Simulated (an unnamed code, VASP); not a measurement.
# Bi4Te3Se3 in two plane-wave programs, part 2 of 2

Wanted: the spread between two codes on one cell, functional and k mesh. The cell is generated by rule, not measured, and may not be a known phase. Of the first pair: The structure shown is the start of the unnamed-code relaxation below; VASP solves that cell, so the two are compared at the walk's first step.

VASP 6.6.1 and the unnamed code.

So far. Step 3 (VASP: single point, PBEsol with D3(BJ), start cell …): The run ends at a pressure of -3.96 GPa, with forces up to 1.1 eV/Å.

**6. VASP: single point, PBEsol with D3(BJ), relaxed cell, pair 2**

Level of this step: PBEsol with D3(BJ); plane waves and PAW (Bi_d, Te, Se); invented cell (VASP).

The same cell, functional, mesh and smearing now go to VASP, with its own data sets.

INCAR

```
SYSTEM = Bi4Te3Se3
PREC = Accurate
ENCUT = 500
EDIFF = 1E-06
NELM = 120
ISMEAR = -1
SIGMA = 0.02
LREAL = Auto
ALGO = Normal
GGA = PS
IVDW = 12
NBANDS = 224
LORBIT = 11
LWAVE = .FALSE.
LCHARG = .FALSE.
ISIF = 2
LASPH = .TRUE.
GGA_COMPAT = .FALSE.
EFERMI = MIDGAP
KPAR = 4
```

POSCAR

```
Bi4Te3Se3
1.0
    0.0004232442     -2.4234085693      9.5789805179
   10.4956887431      3.6360580499      0.0006919717
   -2.1043802152     10.9233078473      0.0043848277
Bi Te Se
16 12 12
Direct
    0.2035431154      0.0439085581      0.2489450256
    0.2033390596      0.9182979589      0.6225524366
    0.2190775941      0.7982983578      0.0085989562
    0.2091535327      0.6860150903      0.3801726369
    0.2101803530      0.5527174117      0.7578753388
    0.2056448831      0.4232441932      0.1180552644
    0.2107256434      0.2990694063      0.4991736301
    0.2043895304      0.1801153092      0.8777244600
    0.7912056328      0.0634475198      0.3699009746
    0.7790409367      0.9464633061      0.7437070089
    0.7881735187      0.8257548050      0.1244813987
    0.7927618608      0.7038810201      0.4945803206
    0.7889000270      0.5729495517      0.8717921996
    0.7902741141      0.4576902994      0.2512663132
    0.7948860137      0.3286589557      0.6328198850
    0.7921040946      0.1992904524      0.9950344028
    0.9960297182      0.9950430602      0.9932145888
    0.9960943069      0.7515856633      0.7537647595
    0.0025295507      0.6256315841      0.1264025625
    0.0049604747      0.5022981045      0.5051940794
    0.9950556310      0.2499890071      0.2471387391
    0.9941270634      0.1233118074      0.6241242814
    0.6072716688      0.3991659552      0.0089238356
    0.6180543924      0.2722337513      0.3805730108
    0.3896995028      0.0924569156      0.4971755463
    0.3879850445      0.9783875111      0.8671505008
    0.3857819364      0.4816651357      0.3675879134
    0.3917356458      0.3515319770      0.7444395340
    0.9952011449      0.8738603776      0.3700594239
    0.9968795713      0.3768725839      0.8761855666
    0.6289392604      0.0281537216      0.1264713696
    0.6242217156      0.8963636289      0.5017730891
    0.6288422285      0.7702878379      0.8855988749
    0.6263425973      0.6556872562      0.2562973971
    0.6317975530      0.5337651507      0.6286114841
    0.6287831762      0.1535084343      0.7546665891
    0.3756331426      0.8510647675      0.2457355994
    0.3708203489      0.7218419845      0.6244797098
    0.3748957030      0.5988403132      0.9973066936
    0.3649187124      0.2166512752      0.1204445994
```

KPOINTS

```
Automatic mesh
0
Gamma
2 2 2
0 0 0
```

Potentials, in the order of the species: Bi_d, Te and Se (PBE family, release 64).

Launch:

```
$ mpirun -np 4 vasp_std
```

What it wrote:

```text
[banner, memory and clock lines left out]
running    4 mpi-ranks, on    1 nodes
[...]
[... a notice as in an earlier step ...]

 LDA part: xc-table for (Slater+PW92), standard interpolation
 POSCAR, INCAR and KPOINTS ok, starting setup
[...]
entering main loop
       N       E                     dE             d eps       ncg     rms          rms(c)
DAV:   1     0.428819280256E+04    0.42882E+04   -0.16859E+05  3584   0.171E+03
DAV:   2     0.526453566793E+03   -0.37617E+04   -0.36595E+04  3776   0.461E+02
DAV:   3    -0.115739080099E+03   -0.64219E+03   -0.61126E+03  4208   0.205E+02
DAV:   4    -0.168814927977E+03   -0.53076E+02   -0.51759E+02  4160   0.550E+01
[...]
DAV:  14    -0.168045842265E+03    0.34352E-05   -0.15186E-05  3624   0.805E-03    0.908E-03
DAV:  15    -0.168045841215E+03    0.10500E-05   -0.38909E-06  3232   0.432E-03    0.953E-03
DAV:  16    -0.168045840940E+03    0.27471E-06   -0.11130E-06  2272   0.311E-03
   1 F= -.18533869E+03 E0= -.18533802E+03  d E =-.133453E-02
```

From OUTCAR (step 6):

```text
 Edisp (eV)  -17.29285

  Total       0.23680     0.25635     0.30159     0.00968    -0.00807    -0.01020
  in kB       0.32382     0.35056     0.41242     0.01324    -0.01104    -0.01395
  external pressure =        0.36 kB  Pullay stress =        0.00 kB

 POSITION                                       TOTAL-FORCE (eV/Angst)
 -----------------------------------------------------------------------------------
     -0.06294      2.38569      1.95086         0.003649      0.000946     -0.018715
      8.32817      9.64654      1.95115         0.000361     -0.002331     -0.025520
      8.36069      2.46567      2.09913        -0.005730      0.005522     -0.018018
      6.40026      6.14027      2.00562        -0.003413     -0.005268     -0.015714
      4.20638      9.77887      2.01702         0.005639      0.000657     -0.012347
      4.19389      2.33013      1.97068         0.004777      0.003368     -0.014312
      2.08858      6.02939      2.02093         0.000763      0.002865     -0.012905
      0.04345      9.74724      1.96182        -0.002606      0.004183     -0.019517
     -0.11215      2.35383      7.58061        -0.001067     -0.000795      0.003351
      8.36907      9.67720      7.46633        -0.002469     -0.003815      0.007123
      8.40524      2.45217      7.55102         0.001319     -0.005940      0.004345
      6.34727      6.04062      7.59651        -0.003555     -0.000417      0.015316
      4.17925      9.69431      7.56108         0.007208     -0.000404      0.005444
      4.27535      2.49369      7.57144         0.003702      0.003941      0.008340
[...]
-----------------------------------------------------------------------------------
    total drift:                                0.034015      0.028323     -0.023555

  FREE ENERGIE OF THE ION-ELECTRON SYSTEM (eV)
  ---------------------------------------------------
  free  energy   TOTEN  =      -185.3386867876 eV

  energy  without entropy=     -185.3373522581  energy(sigma->0) =     -185.33801952

[... 1 part as in an earlier step ...]

[... 2 further parts left out ...]
[key lines of the parts left out:]
E-fermi :   6.3926
```

The run ends at a pressure of 0.04 GPa, with forces up to 0.029 eV/Å.

**7. Differences**

What differs besides the data sets and the points named for the pairs above, as far as they apply: the data sets hold 624 valence electrons in the unnamed code (on its PAW soft_1 files) and 384 in VASP; the cutoff is 420 eV in the unnamed code and 500 eV in VASP (PREC = Accurate, projectors in real space). Total energies have different zeros and are not compared.

Compared:

```tsv
quantity	unnamed code	VASP	difference
pressure (GPa)	0.00	0.04	-0.04
gap on the k mesh (eV)	0.148	0.140	+0.009
```

The largest component of a force difference here is 26 meV/Å. A gap on the mesh is an upper bound, since the band edges may lie between its points; neither run holds spin-orbit coupling, which can move the band edges of a compound of Bi.

**8. Results**

```
r.m.s. force difference (single point, PBEsol with D3(BJ), start cell, pair 1)           : 1.6 % of the r.m.s. force
difference in gap on the k mesh (single point, PBEsol with D3(BJ), relaxed cell, pair 2) : 0.0088 eV
r.m.s. force difference (single point, PBEsol with D3(BJ), relaxed cell, pair 2)         : 8.7 meV/Å
```

In words: The r.m.s. force difference is 8.7 meV/Å (single point, PBEsol with D3(BJ), relaxed cell, pair 2), within the 12 meV/Å picked in this series as the mark of a large difference. The data sets hold unlike numbers of valence electrons (624 in the unnamed code and 384 in VASP), so part of the differences may come from the potentials. How closely two codes agree says nothing of how well the functional describes the real material.

[Lines on the potential files, build, host, timing and source positions are cut from VASP's logs without a mark.]

[Logs are printed without paths, hosts, clocks, repeated set-up lines and the standing remarks that a program may print on its own settings, such as how far it seeks lower states.]

[Hosts, paths, dates, database ids (printed as entryN), source tags and the programs' standing remarks are cut or masked in the printed files.]

[VASP runs that did not converge can be left out without a line of their own.]
